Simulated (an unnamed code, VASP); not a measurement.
# SiC (Moissanite 3C): VASP beside the unnamed code

One calculation is typed for both programs; each brings its own data sets. How far apart do they land? The cell is taken from a series of runs on this material, whose earlier steps may have relaxed, scaled, displaced or heated it; both programs get it as it stands.

Calculated with the unnamed code; plane waves, with VASP 6.6.1 beside it; PBE.

### Step 1. Starting point

It takes space group F-43m (No. 216, cubic). Conventional cell: a = 4.358 Å, b = 4.358 Å, c = 4.358 Å, α = 90.00°, β = 90.00°, γ = 90.00°. Nearest to Si lie 4 C at 1.89 Å. Nearest to C lie 4 Si at 1.89 Å. Farther neighbours are not listed.

Coordinates:

```xyz
2
Lattice="0.0000 2.1789 2.1789 2.1789 0.0000 2.1789 2.1789 2.1789 0.0000" Properties=species:S:1:pos:R:3 pbc="T T T"
Si    0.0000    0.0000    0.0000
C     1.0894    1.0894    1.0894
```

### Step 2. VASP: zone-centre phonons, PBE

Second derivatives magnify differences that forces hide, and they need a tight electronic threshold.

Lines of VASP's logs that name or quote its potential files are left out.

The input, INCAR:

```
SYSTEM = SiC
PREC = Accurate
ENCUT = 600
EDIFF = 1E-08
NELM = 120
ISMEAR = 0
SIGMA = 0.01
LREAL = .FALSE.
ALGO = Normal
GGA = PE
NBANDS = 10
LORBIT = 11
LWAVE = .FALSE.
LCHARG = .FALSE.
ISIF = 2
IBRION = 8
LEPSILON = .TRUE.
LASPH = .TRUE.
GGA_COMPAT = .FALSE.
EFERMI = MIDGAP
KPAR = 2
```

The input, POSCAR:

```
SiC
1.0
    0.0000000000      2.1788630447      2.1788630447
    2.1788630447      0.0000000000      2.1788630447
    2.1788630447      2.1788630447      0.0000000000
Si C
1 1
Direct
    0.0000000000      0.0000000000      0.0000000000
    0.2500000000      0.2500000000      0.2500000000
```

The input, KPOINTS:

```
Automatic mesh
0
Gamma
12 12 12
0 0 0
```

The projector-augmented-wave data sets are Si and C (PBE family, release 64).

Command:

```console
$ mpirun -np 2 vasp_std
```

Numbers of over 12 decimals in the logs are rounded to 6 here.

The program printed:

```text
[banner, memory and clock lines left out]
running    2 mpi-ranks, on    1 nodes
 distrk:  each k-point on    1 cores,    2 groups
 distr:  one band on    1 cores,    1 groups

 POSCAR found type information on POSCAR SiC
 POSCAR found :  2 types and       2 ions
 LDA part: xc-table for (Slater+PW92), standard interpolation
 POSCAR, INCAR and KPOINTS ok, starting setup
 FFT: planning ... GRIDC
 FFT: planning ... GRID_SOFT
 FFT: planning ... GRID
 WAVECAR not read
 entering main loop
       N       E                     dE             d eps       ncg     rms          rms(c)
DAV:   1     0.596553453204E+01    0.59655E+01   -0.44040E+03  1488   0.767E+02
DAV:   2    -0.162275022180E+02   -0.22193E+02   -0.20983E+02  1934   0.118E+02
DAV:   3    -0.169107859371E+02   -0.68328E+00   -0.68152E+00  1690   0.183E+01
DAV:   4    -0.169138109043E+02   -0.30250E-02   -0.30247E-02  1704   0.151E+00
DAV:   5    -0.169138243037E+02   -0.13399E-04   -0.13399E-04  1660   0.938E-02    0.881E+00
DAV:   6    -0.151172837518E+02    0.17965E+01   -0.67506E+00  1504   0.125E+01    0.388E+00
DAV:   7    -0.150666463313E+02    0.50637E-01   -0.37357E-01  1708   0.378E+00    0.177E+00
DAV:   8    -0.150589273765E+02    0.77190E-02   -0.20554E-02  1490   0.103E+00    0.163E-01
DAV:   9    -0.150590685343E+02   -0.14116E-03   -0.14560E-03  1878   0.234E-01    0.112E-01
DAV:  10    -0.150591751066E+02   -0.10657E-03   -0.20947E-04  1596   0.969E-02    0.244E-02
DAV:  11    -0.150591772510E+02   -0.21444E-05   -0.37968E-05  1630   0.345E-02    0.592E-03
DAV:  12    -0.150591776403E+02   -0.38933E-06   -0.15359E-06  1542   0.843E-03    0.996E-04
DAV:  13    -0.150591776857E+02   -0.45418E-07   -0.75885E-08  1612   0.214E-03    0.108E-03
DAV:  14    -0.150591776733E+02    0.12431E-07   -0.60893E-09   954   0.562E-04    0.363E-04
DAV:  15    -0.150591776750E+02   -0.17211E-08   -0.70953E-10   744   0.206E-04
   1 F= -.15059178E+02 E0= -.15059178E+02  d E =0.000000E+00
 Linear response reoptimize wavefunctions to high precision
DAV:   1    -0.150591776758E+02   -0.74419E-09   -0.50059E-11   834   0.578E-05
DAV:   2    -0.150591776758E+02    0.50022E-11   -0.41882E-12   738   0.173E-05
 Linear response G [H, r] |phi>, progress :
  Direction:   1
       N       E                     dE             d eps       ncg     rms
RMM:   1    -0.409852014898E+02   -0.40985E+02   -0.43955E+01  3677   0.440E+01
RMM:   2    -0.324323955000E+02    0.85528E+01   -0.20909E+00  2312   0.113E+01
RMM:   3    -0.324602921712E+02   -0.27897E-01   -0.10253E-02  2390   0.109E+00
RMM:   4    -0.324613283608E+02   -0.10362E-02    0.13587E-03  2515   0.126E-01
RMM:   5    -0.324614756422E+02   -0.14728E-03    0.18028E-04  2489   0.163E-02
RMM:   6    -0.324614912280E+02   -0.15586E-04    0.30524E-05  2594   0.229E-03
RMM:   7    -0.324614926384E+02   -0.14105E-05    0.16705E-05  2411   0.386E-04
RMM:   8    -0.324614930471E+02   -0.40868E-06    0.12673E-05  2082   0.116E-04
RMM:   9    -0.324614932603E+02   -0.21320E-06   -0.38416E-06  1774   0.871E-05
RMM:  10    -0.324614936834E+02   -0.42313E-06   -0.50069E-05  1585   0.863E-05
RMM:  11    -0.324614938145E+02   -0.13110E-06   -0.28476E-05  1318   0.870E-05
RMM:  12    -0.324614937816E+02    0.32971E-07   -0.23127E-05  1015   0.865E-05
 Linear response G [H, r] |phi>, progress :
  Direction:   2
       N       E                     dE             d eps       ncg     rms
RMM:   1    -0.383981871273E+02   -0.38398E+02   -0.50990E+01  3690   0.416E+01
RMM:   2    -0.325512955029E+02    0.58469E+01   -0.13863E+00  2291   0.971E+00
RMM:   3    -0.325792540379E+02   -0.27959E-01    0.74509E-05  2371   0.903E-01
RMM:   4    -0.325804879614E+02   -0.12339E-02    0.14098E-03  2491   0.102E-01
RMM:   5    -0.325806322258E+02   -0.14426E-03    0.14989E-04  2487   0.131E-02
RMM:   6    -0.325806473736E+02   -0.15148E-04    0.24437E-06  2582   0.185E-03
RMM:   7    -0.325806487621E+02   -0.13885E-05   -0.11425E-05  2382   0.331E-04
RMM:   8    -0.325806489266E+02   -0.16455E-06   -0.15065E-05  2050   0.117E-04
RMM:   9    -0.325806488708E+02    0.55835E-07   -0.29773E-05  1793   0.949E-05
RMM:  10    -0.325806487777E+02    0.93078E-07   -0.70334E-05  1612   0.946E-05
RMM:  11    -0.325806485589E+02    0.21879E-06   -0.23587E-05  1327   0.953E-05
RMM:  12    -0.325806482194E+02    0.33956E-06   -0.48056E-05   990   0.960E-05
 Linear response G [H, r] |phi>, progress :
  Direction:   3
       N       E                     dE             d eps       ncg     rms
RMM:   1    -0.257511348626E+02   -0.25751E+02    0.88311E+01  3508   0.427E+01
RMM:   2    -0.223624872007E+02    0.33886E+01   -0.21707E+00  2285   0.106E+01
RMM:   3    -0.223579705347E+02    0.45167E-02   -0.28094E-02  2338   0.106E+00
RMM:   4    -0.223575233536E+02    0.44718E-03   -0.33424E-04  2491   0.126E-01
RMM:   5    -0.223575221740E+02    0.11796E-05   -0.38383E-06  2456   0.171E-02
RMM:   6    -0.223575224351E+02   -0.26101E-06    0.89714E-07  2524   0.252E-03
RMM:   7    -0.223575225111E+02   -0.75994E-07    0.72431E-07  2326   0.447E-04
RMM:   8    -0.223575225818E+02   -0.70769E-07    0.99559E-07  2013   0.138E-04
RMM:   9    -0.223575225756E+02    0.61760E-08    0.86679E-07  1693   0.985E-05
RMM:  10    -0.223575225760E+02   -0.39467E-09    0.29344E-06  1472   0.970E-05
[...]
Linear response to external field, progress :
  Direction:   1
       N       E                     dE             d eps       ncg     rms          rms(c)
RMM:   1    -0.346532865674E+00   -0.34653E+00   -0.13757E+00 12839   0.253E+00
RMM:   2    -0.354672347860E+00   -0.81395E-02   -0.24828E-03  8950   0.358E-01    0.865E-01
RMM:   3    -0.348752418072E+00    0.59199E-02   -0.46543E-03  9021   0.420E-01    0.514E-01
RMM:   4    -0.363861610622E+00   -0.15109E-01   -0.58102E-03  9000   0.482E-01    0.882E-02
RMM:   5    -0.367683762970E+00   -0.38222E-02   -0.15818E-04  9051   0.940E-02    0.124E-02
RMM:   6    -0.367867053942E+00   -0.18329E-03   -0.21337E-06  9440   0.112E-02    0.585E-03
RMM:   7    -0.367996102707E+00   -0.12905E-03   -0.68764E-07  9147   0.673E-03    0.466E-04
RMM:   8    -0.368001041983E+00   -0.49393E-05   -0.10016E-08  9860   0.598E-04    0.187E-04
RMM:   9    -0.368000571029E+00    0.47095E-06   -0.21606E-09  9229   0.319E-04    0.333E-05
RMM:  10    -0.368000812428E+00   -0.24140E-06   -0.59119E-10  6155   0.339E-05    0.679E-06
 change of polarisation eV/A/(eV/A) component  1 :     0.683     0.173     0.103
 dielectric tensor                  component  1 :     6.971     1.515     0.900
 Linear response to external field, progress :
  Direction:   2
       N       E                     dE             d eps       ncg     rms          rms(c)
RMM:   1    -0.346532924827E+00   -0.34653E+00   -0.13757E+00 12839   0.253E+00
RMM:   2    -0.354672344281E+00   -0.81394E-02   -0.24828E-03  8948   0.358E-01    0.865E-01
RMM:   3    -0.348752251658E+00    0.59201E-02   -0.46551E-03  9020   0.420E-01    0.514E-01
RMM:   4    -0.363861342084E+00   -0.15109E-01   -0.58107E-03  8998   0.482E-01    0.882E-02
RMM:   5    -0.367683587732E+00   -0.38222E-02   -0.15817E-04  9048   0.940E-02    0.124E-02
RMM:   6    -0.367866946784E+00   -0.18336E-03   -0.21317E-06  9442   0.112E-02    0.586E-03
RMM:   7    -0.367995975677E+00   -0.12903E-03   -0.68846E-07  9144   0.673E-03    0.465E-04
RMM:   8    -0.368000942995E+00   -0.49673E-05   -0.95157E-09  9861   0.598E-04    0.187E-04
RMM:   9    -0.368000474665E+00    0.46833E-06   -0.22466E-09  9223   0.320E-04    0.354E-05
RMM:  10    -0.368000699072E+00   -0.22441E-06   -0.54239E-10  6034   0.321E-05    0.915E-06
 change of polarisation eV/A/(eV/A) component  2 :     0.126     0.683     0.130
 dielectric tensor                  component  2 :     1.100     6.971     1.137
 Linear response to external field, progress :
  Direction:   3
       N       E                     dE             d eps       ncg     rms          rms(c)
RMM:   1    -0.346532923727E+00   -0.34653E+00   -0.13757E+00 12840   0.253E+00
RMM:   2    -0.354672349059E+00   -0.81394E-02   -0.24827E-03  8950   0.358E-01    0.865E-01
RMM:   3    -0.348752230171E+00    0.59201E-02   -0.46547E-03  9023   0.420E-01    0.514E-01
RMM:   4    -0.363861357327E+00   -0.15109E-01   -0.58102E-03  9001   0.482E-01    0.882E-02
RMM:   5    -0.367683591685E+00   -0.38222E-02   -0.15819E-04  9050   0.940E-02    0.124E-02
RMM:   6    -0.367866945609E+00   -0.18335E-03   -0.21377E-06  9440   0.112E-02    0.586E-03
RMM:   7    -0.367995974152E+00   -0.12903E-03   -0.69000E-07  9135   0.673E-03    0.465E-04
RMM:   8    -0.368000941079E+00   -0.49669E-05   -0.98802E-09  9856   0.598E-04    0.187E-04
RMM:   9    -0.368000473473E+00    0.46761E-06   -0.23207E-09  9218   0.320E-04    0.355E-05
RMM:  10    -0.368000697813E+00   -0.22434E-06   -0.52327E-10  6056   0.320E-05    0.920E-06
 change of polarisation eV/A/(eV/A) component  3 :     0.106     0.171     0.683
 dielectric tensor                  component  3 :     0.925     1.491     6.971
 Linear response DOF=           2
 Linear response progress:
  Degree of freedom:   1/  2
       N       E                     dE             d eps       ncg     rms          rms(c)
RMM:   1    -0.159773503700E-01   -0.15977E-01   -0.60205E-03 13378   0.859E-01
RMM:   2    -0.139886121794E-01    0.19887E-02   -0.69075E-04  8624   0.191E-01    0.125E-01
RMM:   3    -0.138727041967E-01    0.11591E-03    0.67297E-05  8784   0.489E-02    0.723E-02
RMM:   4    -0.139187744624E-01   -0.46070E-04    0.82274E-05  8740   0.537E-02    0.894E-03
RMM:   5    -0.139095592928E-01    0.92152E-05    0.14348E-05  8972   0.112E-02    0.182E-03
RMM:   6    -0.139064601015E-01    0.30992E-05    0.30609E-06  9103   0.146E-03    0.741E-04
RMM:   7    -0.139050133203E-01    0.14468E-05    0.85116E-07  9149   0.409E-04    0.108E-04
RMM:   8    -0.139051505384E-01   -0.13722E-06    0.16455E-08  9325   0.980E-05    0.164E-05
RMM:   9    -0.139051761319E-01   -0.25593E-07   -0.13971E-08  9543   0.298E-05    0.101E-05
RMM:  10    -0.139051511415E-01    0.24990E-07   -0.30944E-08  9443   0.838E-06    0.804E-07
RMM:  11    -0.139051513501E-01   -0.20863E-09   -0.32014E-08  7134   0.312E-06    0.220E-07
 first order change of Fermi-energy  -0.15894E+01
 force on displaced ion       1 direction 1 : -19.208  -0.000  -0.000
 Born effective charge ion    1 direction 1 :   2.694   0.000   0.000
 Linear response progress:
  Degree of freedom:   2/  2
       N       E                     dE             d eps       ncg     rms          rms(c)
RMM:   1    -0.126312143123E+00   -0.12631E+00    0.67422E-02 12366   0.206E+00
RMM:   2    -0.123907993556E+00    0.24041E-02   -0.22276E-03  8569   0.394E-01    0.198E-01
RMM:   3    -0.124098611785E+00   -0.19062E-03   -0.67942E-04  8400   0.167E-01    0.988E-02
RMM:   4    -0.125227685651E+00   -0.11291E-02   -0.54244E-04  8408   0.143E-01    0.195E-02
RMM:   5    -0.125219208783E+00    0.84769E-05   -0.53699E-06  8969   0.230E-02    0.183E-03
RMM:   6    -0.125226947962E+00   -0.77392E-05    0.68159E-08  9259   0.239E-03    0.994E-04
RMM:   7    -0.125221982045E+00    0.49659E-05    0.15001E-07  9150   0.866E-04    0.755E-05
RMM:   8    -0.125222898774E+00   -0.91673E-06    0.20385E-09  9484   0.128E-04    0.335E-05
RMM:   9    -0.125222827347E+00    0.71427E-07   -0.56044E-09  9528   0.569E-05    0.472E-06
RMM:  10    -0.125222811795E+00    0.15552E-07    0.50648E-09  9824   0.110E-05    0.290E-06
RMM:  11    -0.125222823399E+00   -0.11604E-07   -0.19883E-09  8390   0.101E-05    0.357E-07
RMM:  12    -0.125222821197E+00    0.22023E-08    0.18970E-08  6215   0.589E-06    0.993E-08
 first order change of Fermi-energy   0.15897E+01
 force on displaced ion       2 direction 1 : -19.210  -0.000  -0.000
 Born effective charge ion    2 direction 1 :  -2.696   0.000   0.000
 Born effective charges drift removed
 Linear response finished
```

OUTCAR, selected parts (step 2):

```text
ion  position               nearest neighbor table
   1  0.000  0.000  0.000-   2 1.89   2 1.89   2 1.89   2 1.89
   2  0.250  0.250  0.250-   1 1.89   1 1.89   1 1.89   1 1.89

  LATTYP: Found a face centered cubic cell.
 ALAT       =     4.3577260894

 Subroutine GETGRP returns: Found 24 space group operations
 (whereof 24 operations were pure point group operations)

The static configuration has the point symmetry T_d .

 Found     72 irreducible k-points:

   k-points           NKPTS =     72   k-points in BZ     NKDIM =     72   number of bands    NBANDS=     10

   dimension x,y,z NGX =    28 NGY =   28 NGZ =   28
   dimension x,y,z NGXF=    56 NGYF=   56 NGZF=   56

   ENCUT  =  600.0 eV  44.10 Ry    6.64 a.u.   6.15  6.15  6.15*2*pi/ulx,y,z

   NELECT =       8.0000    total number of electrons

 k-points in reciprocal lattice and weights: Automatic mesh
   0.00000000  0.00000000  0.00000000       0.001
   0.08333333  0.00000000  0.00000000       0.005
   0.16666667  0.00000000  0.00000000       0.005
   0.25000000  0.00000000  0.00000000       0.005
   0.33333333  0.00000000  0.00000000       0.005
   0.41666667  0.00000000  0.00000000       0.005
   0.50000000  0.00000000  0.00000000       0.002
   0.08333333  0.08333333  0.00000000       0.003
   0.16666667  0.08333333  0.00000000       0.014
[...]
-0.33333333  0.50000000  0.16666667       0.007
  -0.25000000  0.50000000  0.25000000       0.003

 average (electrostatic) potential at core
       1 -80.3715       2 -44.7834

  Total        0.4019558      0.4019558      0.4019558      0.0000000      0.0000000      0.0000000
  in kB       31.1292791     31.1292791     31.1292791      0.0000000      0.0000000      0.0000000
  external PRESSURE =      31.1292791 kB  Pullay stress =       0.0000000 kB

  energy-cutoff  :      600.00
  volume of cell :       20.69
      direct lattice vectors                 reciprocal lattice vectors
     0.000000000  2.178863045  2.178863045    -0.229477480  0.229477480  0.229477480
     2.178863045  0.000000000  2.178863045     0.229477480 -0.229477480  0.229477480
     2.178863045  2.178863045  0.000000000     0.229477480  0.229477480 -0.229477480

 POSITION                                       TOTAL-FORCE (eV/Angst)
 -----------------------------------------------------------------------------------
      0.00000      0.00000      0.00000        -0.000000     -0.000000      0.000000
      1.08943      1.08943      1.08943         0.000000      0.000000     -0.000000
 -----------------------------------------------------------------------------------
    total drift:                               -0.000000     -0.000000     -0.000000

 MACROSCOPIC STATIC DIELECTRIC TENSOR (including local field effects in DFT)
 ------------------------------------------------------
           6.970624    -0.000000    -0.000000
          -0.000000     6.970624    -0.000000
          -0.000000    -0.000000     6.970624
 ------------------------------------------------------

 PIEZOELECTRIC TENSOR (including local field effects)  for field in x, y, z        (C/m^2)
          XX          YY          ZZ          XY          YZ          ZX
  --------------------------------------------------------------------------------
  x    -0.00000    -0.00000     0.00000     0.00000    -0.98827     0.00000
  y     0.00000     0.00000     0.00000     0.00000     0.00000    -0.98827
  z     0.00000    -0.00000     0.00000    -0.98827     0.00000     0.00000

 BORN EFFECTIVE CHARGES (including local field effects) (in |e|, cummulative output)
 ---------------------------------------------------------------------------------
 ion    1
    1     2.69461     0.00000     0.00000
    2     0.00000     2.69461     0.00000
    3     0.00000     0.00000     2.69461
 ion    2
    1    -2.69461     0.00000     0.00000
    2     0.00000    -2.69461     0.00000
    3    -0.00000     0.00000    -2.69461

 Eigenvectors and eigenvalues of the dynamical matrix
 ----------------------------------------------------

   1 f  =   23.622581 THz   148.425057 2PiTHz  787.964500 cm-1    97.695103 meV
             X         Y         Z           dx          dy          dz
      0.000000  0.000000  0.000000     0.000000    0.547302    0.000000
      1.089432  1.089432  1.089432     0.000000   -0.836935    0.000000

   2 f  =   23.622581 THz   148.425057 2PiTHz  787.964500 cm-1    97.695103 meV
             X         Y         Z           dx          dy          dz
      0.000000  0.000000  0.000000    -0.547302    0.000000    0.000000
      1.089432  1.089432  1.089432     0.836935    0.000000    0.000000

   3 f  =   23.622581 THz   148.425057 2PiTHz  787.964500 cm-1    97.695103 meV
             X         Y         Z           dx          dy          dz
      0.000000  0.000000  0.000000     0.000000    0.000000   -0.547302
      1.089432  1.089432  1.089432     0.000000    0.000000    0.836935

   4 f/i=    0.000437 THz     0.002749 2PiTHz    0.014592 cm-1     0.001809 meV
             X         Y         Z           dx          dy          dz
      0.000000  0.000000  0.000000     0.836935    0.000000    0.000000
      1.089432  1.089432  1.089432     0.547302    0.000000    0.000000

   5 f/i=    0.000437 THz     0.002749 2PiTHz    0.014592 cm-1     0.001809 meV
             X         Y         Z           dx          dy          dz
      0.000000  0.000000  0.000000     0.000000   -0.836935    0.000000
      1.089432  1.089432  1.089432     0.000000   -0.547302    0.000000

   6 f/i=    0.000437 THz     0.002749 2PiTHz    0.014592 cm-1     0.001809 meV
             X         Y         Z           dx          dy          dz
      0.000000  0.000000  0.000000     0.000000    0.000000    0.836935
      1.089432  1.089432  1.089432     0.000000    0.000000    0.547302

 MACROSCOPIC STATIC DIELECTRIC TENSOR IONIC CONTRIBUTION
 ------------------------------------------------------
           3.306283     0.000000     0.000000
           0.000000     3.306283     0.000000
           0.000000     0.000000     3.306283
 ------------------------------------------------------

 ELASTIC MODULI CONTR FROM IONIC RELAXATION (kBar)
 Direction    XX          YY          ZZ          XY          YZ          ZX
 --------------------------------------------------------------------------------
 XX          -0.0000     -0.0000     -0.0000     -0.0000      0.0000     -0.0000
 YY          -0.0000     -0.0000     -0.0000     -0.0000     -0.0000      0.0000
 ZZ          -0.0000     -0.0000     -0.0000      0.0000     -0.0000     -0.0000
 XY          -0.0000     -0.0000      0.0000   -255.0452      0.0000      0.0000
 YZ           0.0000     -0.0000     -0.0000      0.0000   -255.0452      0.0000
 ZX          -0.0000      0.0000     -0.0000      0.0000      0.0000   -255.0452
 --------------------------------------------------------------------------------

 PIEZOELECTRIC TENSOR IONIC CONTR  for field in x, y, z        (C/m^2)
          XX          YY          ZZ          XY          YZ          ZX
  --------------------------------------------------------------------------------
  x     0.00000     0.00000     0.00000     0.00000     0.86407     0.00000
  y     0.00000     0.00000     0.00000     0.00000     0.00000     0.86407
  z     0.00000     0.00000     0.00000     0.86407     0.00000     0.00000
```

(Part 1 of 2 ends here.)

[Lines on the potential files, build, host, timing and source positions are cut from VASP's logs without a mark.]

[Logs are printed without paths, hosts, clocks, repeated set-up lines and the standing remarks that a program may print on its own settings, such as how far it seeks lower states.]

[Hosts, paths, dates, database ids (printed as entryN), source tags and the programs' standing remarks are cut or masked in the printed files.]

[VASP runs that did not converge can be left out without a line of their own.]
